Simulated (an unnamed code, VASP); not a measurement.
# AlIr: VASP beside the unnamed code, part 2 of 2

Wanted: the spread between two codes on one cell, functional and k mesh. The cell is taken from a series of runs on this material, whose earlier steps may have relaxed, scaled, displaced or heated it; both programs get it as it stands.

VASP 6.6.1 and the unnamed code.

So far: The starting structure; VASP: relaxation of cell and atoms, PBEsol, pair 1; the unnamed code: relaxation of cell and atoms, PBEsol, pair 1; Side by side.

## (5) the unnamed code: relaxation of cell and atoms, PBEsol, pair 2

Level of this step: the unnamed code beside VASP: Kohn-Sham DFT, plane waves, PBEsol (unnamed code).

The relaxed volume is the usual yardstick between codes: in a stiff, nearly cubic crystal its relative difference is about their pressure difference at one cell divided by the bulk modulus.

The cell is taken from a series of runs on this material, whose earlier steps may have relaxed, scaled, displaced or heated it; both programs get it as it stands.

input.yaml

```yaml
crystal:
  lattice:
    - [2.9890424945, 0.0, 0.0]
    - [0.0, 2.9890424945, 0.0]
    - [0.0, 0.0, 2.9890424945]
  atoms:
    - { symbol: Al, position: [0.0, 0.0, 0.0] }
    - { symbol: Ir, position: [0.5, 0.5, 0.5] }
kpoints:
  mp_grid: { grid: [12, 12, 12] }
hamiltonian:
  xc: pbesol
scf:
  occupations: { method: methfessel_paxton, width: 0.15 }
output:
  forces: true
  stress: true
  eigenvalues: true
relax:
  adjacent_minimum: "off"
  f_tol: 0.001
  max_steps: 60
  cell: { stress_tol: 0.01 }
```

On the command line:

```
$ dft run input.yaml --threads 4 --pin off --max-ram 7168MiB --backend cpu --events-out ev --progress --plain --runs-dir out
```

Numbers of over 12 decimals in the logs are rounded to 6 here.

What it wrote:

```text
[...]
Crystal: 2 atoms, lattice volume = 26.705 Å³
Basis set: ecut = 420 eV, 485 PW (Γ), exchange–correlation on 40×40×40 points (8 copies of the dense FFT grid, shifted against one another)
Bands: 14, of which v1, the nominal top of the filled ones, is band 10 counted from 1 (9 counted from 0)
Symmetry: 48 space group operations
[...]
k-points: 84 of 1728
[...]
k-point 83: bands = [... 6 lower, 12.1536, 18.8228, 18.8228, 20.0017, 20.9500, 20.9500, 20.9500, 25.5268]
--- Relaxed structure (3 steps of the walk, 3 accepted, 1 SCFs on fresh bases) ---
[...]
cell:  # Å, volume = 26.6997 Å³
    - [2.988835, 0.0, 0.0]
    - [0.0, 2.988835, 0.0]
    - [0.0, 0.0, 2.988835]
  atoms:
    - { symbol: Al, position: [0, 0, 0] }
    - { symbol: Ir, position: [0.5, 0.5, 0.5] }
[key lines of the parts left out:]
SCF converged after 5 iterations
Free energy (F): -12325.434310 eV
Fermi energy:    19.022398 eV
P = ⅓ Tr σ = 0.0000 GPa (0.000 kbar)
```

The job ended after 1.7 s (4 threads of Arm Neoverse V2, shared host).

## (6) VASP: relaxation of cell and atoms, PBEsol, pair 2

The same cell, functional, mesh and smearing now go to VASP, with its own data sets.

INCAR

```
SYSTEM = AlIr
PREC = Accurate
ENCUT = 500
EDIFF = 1E-07
NELM = 120
ISMEAR = 1
SIGMA = 0.15
LREAL = .FALSE.
ALGO = Normal
GGA = PS
NBANDS = 12
LASPH = .TRUE.
LORBIT = 11
LWAVE = .FALSE.
LCHARG = .FALSE.
ISIF = 3
IBRION = 2
NSW = 80
EDIFFG = -0.005
GGA_COMPAT = .FALSE.
NELMIN = 4
KPAR = 2
```

POSCAR

```
AlIr
1.0
    2.9890420000      0.0000000000      0.0000000000
    0.0000000000      2.9890420000      0.0000000000
    0.0000000000      0.0000000000      2.9890420000
Al Ir
1 1
Direct
    0.0000000000      0.0000000000      0.0000000000
    0.5000000000      0.5000000000      0.5000000000
```

KPOINTS

```
Automatic mesh
0
Gamma
12 12 12
0 0 0
```

The projector-augmented-wave data sets are Al and Ir (PBE family, release 64).

On the command line:

```
$ mpirun -np 2 vasp_std
```

What it wrote:

```text
[banner, memory and clock lines left out]
running    2 mpi-ranks, on    1 nodes
[...]
[... a notice as in an earlier step ...]

 LDA part: xc-table for (Slater+PW92), standard interpolation
 POSCAR, INCAR and KPOINTS ok, starting setup
[...]
entering main loop
       N       E                     dE             d eps       ncg     rms          rms(c)
DAV:   1     0.573487131198E+02    0.57349E+02   -0.51204E+03  2040   0.860E+02
DAV:   2    -0.143770727085E+02   -0.71726E+02   -0.63997E+02  2060   0.204E+02
DAV:   3    -0.165440488922E+02   -0.21670E+01   -0.21471E+01  2564   0.400E+01
DAV:   4    -0.165715448885E+02   -0.27496E-01   -0.27486E-01  2288   0.443E+00
[...]
DAV:  11    -0.157968283496E+02    0.66544E-06   -0.23684E-06  2452   0.161E-02    0.233E-03
DAV:  12    -0.157968281257E+02    0.22387E-06   -0.73161E-08  1384   0.198E-03    0.453E-04
DAV:  13    -0.157968281031E+02    0.22632E-07   -0.73232E-09  1212   0.884E-04
   1 F= -.15796828E+02 E0= -.15797502E+02  d E =-.157968E+02
[...]
DAV:   4    -0.157967194623E+02    0.99174E-05   -0.17155E-05  2224   0.233E-02    0.544E-03
DAV:   5    -0.157967193260E+02    0.13628E-06   -0.13851E-06  2536   0.106E-02    0.214E-03
DAV:   6    -0.157967193164E+02    0.95768E-08   -0.85504E-08  1248   0.309E-03
   2 F= -.15796719E+02 E0= -.15797406E+02  d E =0.108787E-03
 trial-energy change:    0.000109  1 .order    0.000102   -0.000206    0.000410
 step:   0.3198(harm=  0.3344)  dis= 0.00000  next Energy=   -15.796861 (dE=-0.327E-04)
[...]
N       E                     dE             d eps       ncg     rms          rms(c)
DAV:   1    -0.157974905864E+02   -0.77126E-03   -0.13410E-02  2224   0.155E+00    0.223E-01
DAV:   2    -0.157968784652E+02    0.61212E-03   -0.34341E-03  2360   0.622E-01    0.338E-02
DAV:   3    -0.157968628645E+02    0.15601E-04   -0.66182E-05  2308   0.884E-02    0.130E-02
DAV:   4    -0.157968601731E+02    0.26913E-05   -0.78379E-06  2196   0.157E-02    0.349E-03
DAV:   5    -0.157968604879E+02   -0.31470E-06   -0.62775E-07  2456   0.713E-03    0.150E-03
DAV:   6    -0.157968605874E+02   -0.99510E-07   -0.37777E-08  1116   0.203E-03
   3 F= -.15796861E+02 E0= -.15797538E+02  d E =-.324842E-04
[...]
reached required accuracy - stopping structural energy minimisation
```

OUTCAR, selected parts (step 6):

```text
  Total        0.0014358      0.0014358      0.0014358      0.0000000      0.0000000     -0.0000000
  in kB        0.0860354      0.0860354      0.0860354      0.0000000      0.0000000     -0.0000000
  external PRESSURE =       0.0860354 kB  Pullay stress =       0.0000000 kB

 POSITION                                       TOTAL-FORCE (eV/Angst)
 -----------------------------------------------------------------------------------
      0.00000      0.00000      0.00000         0.000000     -0.000000      0.000000
      1.49514      1.49514      1.49514        -0.000000      0.000000      0.000000
 -----------------------------------------------------------------------------------
    total drift:                                0.000000     -0.000000     -0.000000

  FREE ENERGIE OF THE ION-ELECTRON SYSTEM (eV)
  ---------------------------------------------------
  free  energy   TOTEN  =       -15.7968605874 eV

  energy  without entropy=      -15.7988937910  energy(sigma->0) =      -15.79753832

[... 2 parts as in an earlier step ...]

[... 2 further parts left out ...]
[key lines of the parts left out:]
E-fermi :  10.8621
```

## (7) Comparison

What differs besides the data sets and the points named for the pairs above, as far as they apply: the data sets hold 20 valence electrons in the unnamed code (on its default PAW (the set named soft_2) files) and 12 in VASP. Total energies have different zeros and are not compared.

Both answers:

```
                                         quantity  unnamed  VASP  difference
                                      volume (Å³)   26.70  26.74     -0.14 %
edge a after relaxation, in the typed setting (Å)   2.989  2.990     -0.05 %
```

## (8) VASP: zone-centre phonons, PBEsol

Second derivatives magnify differences that forces hide, and they need a tight electronic threshold.

INCAR

```
SYSTEM = AlIr
PREC = Accurate
ENCUT = 500
EDIFF = 1E-08
NELM = 120
ISMEAR = 1
SIGMA = 0.15
LREAL = .FALSE.
ALGO = Normal
GGA = PS
NBANDS = 12
LASPH = .TRUE.
LORBIT = 11
LWAVE = .FALSE.
LCHARG = .FALSE.
ISIF = 2
IBRION = 8
GGA_COMPAT = .FALSE.
KPAR = 2
```

POSCAR

```
AlIr
1.0
    2.9888346127      0.0000000000      0.0000000000
    0.0000000000      2.9888346127      0.0000000000
    0.0000000000      0.0000000000      2.9888346127
Al Ir
1 1
Direct
    0.0000000000      0.0000000000      0.0000000000
    0.5000000000      0.5000000000      0.5000000000
```

KPOINTS is that of step 6.

On the command line:

```
$ mpirun -np 2 vasp_std
```

What it wrote:

```text
[... set-up lines as in an earlier step ...]
 entering main loop
       N       E                     dE             d eps       ncg     rms          rms(c)
DAV:   1     0.573598375243E+02    0.57360E+02   -0.51211E+03  2040   0.860E+02
DAV:   2    -0.143769844875E+02   -0.71737E+02   -0.64008E+02  2060   0.205E+02
DAV:   3    -0.165441099269E+02   -0.21671E+01   -0.21473E+01  2564   0.400E+01
DAV:   4    -0.165716097766E+02   -0.27500E-01   -0.27490E-01  2288   0.443E+00
[...]
DAV:  12    -0.157968163741E+02    0.22470E-06   -0.78099E-08  2312   0.198E-03    0.363E-04
DAV:  13    -0.157968163499E+02    0.24285E-07   -0.31736E-09  1364   0.538E-04    0.105E-04
DAV:  14    -0.157968163515E+02   -0.16710E-08   -0.33307E-10  1232   0.198E-04
   1 F= -.15796816E+02 E0= -.15797489E+02  d E =0.201865E-02
 Linear response reoptimize wavefunctions to high precision
DAV:   1    -0.157968163547E+02   -0.32072E-08   -0.11870E-10  1348   0.116E-04
DAV:   2    -0.157968163547E+02    0.14893E-10   -0.37692E-11  1196   0.675E-05
 Linear response DOF=           2
 Linear response progress:
[...]
RMM:  10    -0.635869340349E-02   -0.16725E-07   -0.19408E-10  7796   0.265E-05    0.300E-06
RMM:  11    -0.635868155101E-02    0.11852E-07   -0.55970E-10  7478   0.792E-06    0.610E-06
RMM:  12    -0.635868451963E-02   -0.29686E-08   -0.58532E-10  7672   0.581E-06    0.222E-06
 first order change of Fermi-energy   0.49094E-05
 force on displaced ion       1 direction 1 :  -7.593  -0.000   0.000
 Linear response progress:
  Degree of freedom:   2/  2
       N       E                     dE             d eps       ncg     rms          rms(c)
RMM:   1    -0.190086524347E+00   -0.19009E+00   -0.15198E-01  7831   0.271E+00
RMM:   2    -0.189774004982E+00    0.31252E-03   -0.33130E-03  7125   0.454E-01    0.144E-01
RMM:   3    -0.189596519713E+00    0.17749E-03   -0.19666E-04  7466   0.109E-01    0.849E-02
RMM:   4    -0.189840605641E+00   -0.24409E-03   -0.36737E-04  7669   0.120E-01    0.106E-02
[...]
RMM:  13    -0.189740176046E+00    0.40682E-07   -0.11379E-09  7994   0.236E-05    0.169E-06
RMM:  14    -0.189740163489E+00    0.12556E-07   -0.12564E-10  8143   0.217E-05    0.511E-07
RMM:  15    -0.189740165253E+00   -0.17635E-08   -0.14944E-09  6058   0.185E-05    0.323E-07
 first order change of Fermi-energy   0.22921E-02
 force on displaced ion       2 direction 1 :  -7.594   0.000  -0.000
 Linear response finished
```

Parts of OUTCAR (step 8):

```text
  Total        0.0621695      0.0621695      0.0621695      0.0000000     -0.0000000      0.0000000
  in kB        3.7306309      3.7306309      3.7306309      0.0000000     -0.0000000      0.0000000
  external PRESSURE =       3.7306309 kB  Pullay stress =       0.0000000 kB

 POSITION                                       TOTAL-FORCE (eV/Angst)
 -----------------------------------------------------------------------------------
      0.00000      0.00000      0.00000         0.000000      0.000000      0.000000
      1.49442      1.49442      1.49442         0.000000      0.000000      0.000000
 -----------------------------------------------------------------------------------
    total drift:                                0.000000     -0.000000     -0.000000

[... 1 part as in an earlier step ...]

[... 1 further part left out ...]
```

## (9) the unnamed code: zone-centre phonons, PBEsol

The same cell, functional, mesh and smearing now go to the unnamed code, which takes its cutoff from its data sets.

The cell is taken from a series of runs on this material, whose earlier steps may have relaxed, scaled, displaced or heated it; both programs get it as it stands.

input.yaml, the sections that differ from step 5:

```yaml
crystal:
  lattice:
    - [2.9888346127, 0.0, 0.0]
    - [0.0, 2.9888346127, 0.0]
    - [0.0, 0.0, 2.9888346127]
  atoms:
    - { symbol: Al, position: [0.0, 0.0, 0.0] }
    - { symbol: Ir, position: [0.5, 0.5, 0.5] }
output:
  eigenvalues: true
phonons:
  method: dfpt
# kpoints, hamiltonian, scf: as in step 5
# relax: removed
```

On the command line:

```
$ dft run input.yaml --threads 4 --pin off --max-ram 7168MiB --backend cpu --events-out ev --progress --plain --runs-dir out
```

What it wrote:

```text
[...]
Crystal: 2 atoms, lattice volume = 26.700 Å³
Basis set: ecut = 420 eV, 485 PW (Γ), exchange–correlation on 40×40×40 points (8 copies of the dense FFT grid, shifted against one another)
Bands: 14, of which v1, the nominal top of the filled ones, is band 10 counted from 1 (9 counted from 0)
Symmetry: 48 space group operations
k-points: 196 of 1728 (irreducible under 8 space group operations, time reversal used)
[...]
k mesh reduced under 8 symmetry operations, with k and −k counted as one. Each operation leaves every solved perturbation unchanged. A smaller set is not used because it would not reduce the number of displacements times k-points to solve
  ASR residual: 1.221e-4 → 0.000e0 eV/Å²; symmetrization residual: 6.560e-6 eV/Å²
  ASR residual per site (eV/Å²): 1.22e-4 1.31e-5
  Γ frequencies (cm⁻¹): 0.00 0.00 0.00 292.50 292.50 292.50
  non-analytic LO–TO correction: not included (Born effective charges unavailable; polar crystals: no LO–TO splitting at Γ)
[key lines of the parts left out:]
SCF converged after 6 iterations
Free energy (F): -12325.434310 eV
Fermi energy:    19.022398 eV
```

Elapsed: 4.2 s, on 4 threads of Arm Neoverse V2, shared host.

## (10) Side by side

What differs besides the data sets and the points named for the pairs above, as far as they apply: the data sets hold 20 valence electrons in the unnamed code (on its default PAW (the set named soft_2) files) and 12 in VASP. Total energies have different zeros and are not compared.

Compared:

```
                  quantity  unnamed  VASP  difference
optical mode 1 to 3 (cm⁻¹)   292.5  295.4     -0.99 %
```

Modes are paired by rising frequency, not by their patterns, so a pair may set unlike modes beside each other; they are those without the splitting of longitudinal modes.

## (11) What came out

| Property | Result |
| --- | --- |
| difference in volume (relaxation of cell and atoms, PBEsol, pair 1) | -0.14 % |
| difference in volume (relaxation of cell and atoms, PBEsol, pair 2) | -0.14 % |
| r.m.s. difference of the optical zone-centre modes, each program's sorted by frequency (zone-centre phonons, PBEsol) | 2.9 cm⁻¹ |
| difference in optical mode 1 to 3 (zone-centre phonons, PBEsol) | -1.0 % |

What this shows: The difference in volume is -0.14 % (relaxation of cell and atoms, PBEsol, pair 2), within the 1.2 % picked in this series as the mark of a large difference, as far as the stopping tolerances let one tell. The data sets hold unlike numbers of valence electrons (20 in the unnamed code and 12 in VASP), so part of the differences may come from the potentials. Among the rows given in per cent, the largest difference of the zone-centre phonons, PBEsol pair is in optical mode 1 to 3, -1.0 %. How closely two codes agree says nothing of how well the functional describes the real material.

[Lines on the potential files, build, host, timing and source positions are cut from VASP's logs without a mark.]

[Logs are printed without paths, hosts, clocks, repeated set-up lines and the standing remarks that a program may print on its own settings, such as how far it seeks lower states.]

[Hosts, paths, dates, database ids (printed as entryN), source tags and the programs' standing remarks are cut or masked in the printed files.]

[VASP runs that did not converge can be left out without a line of their own.]
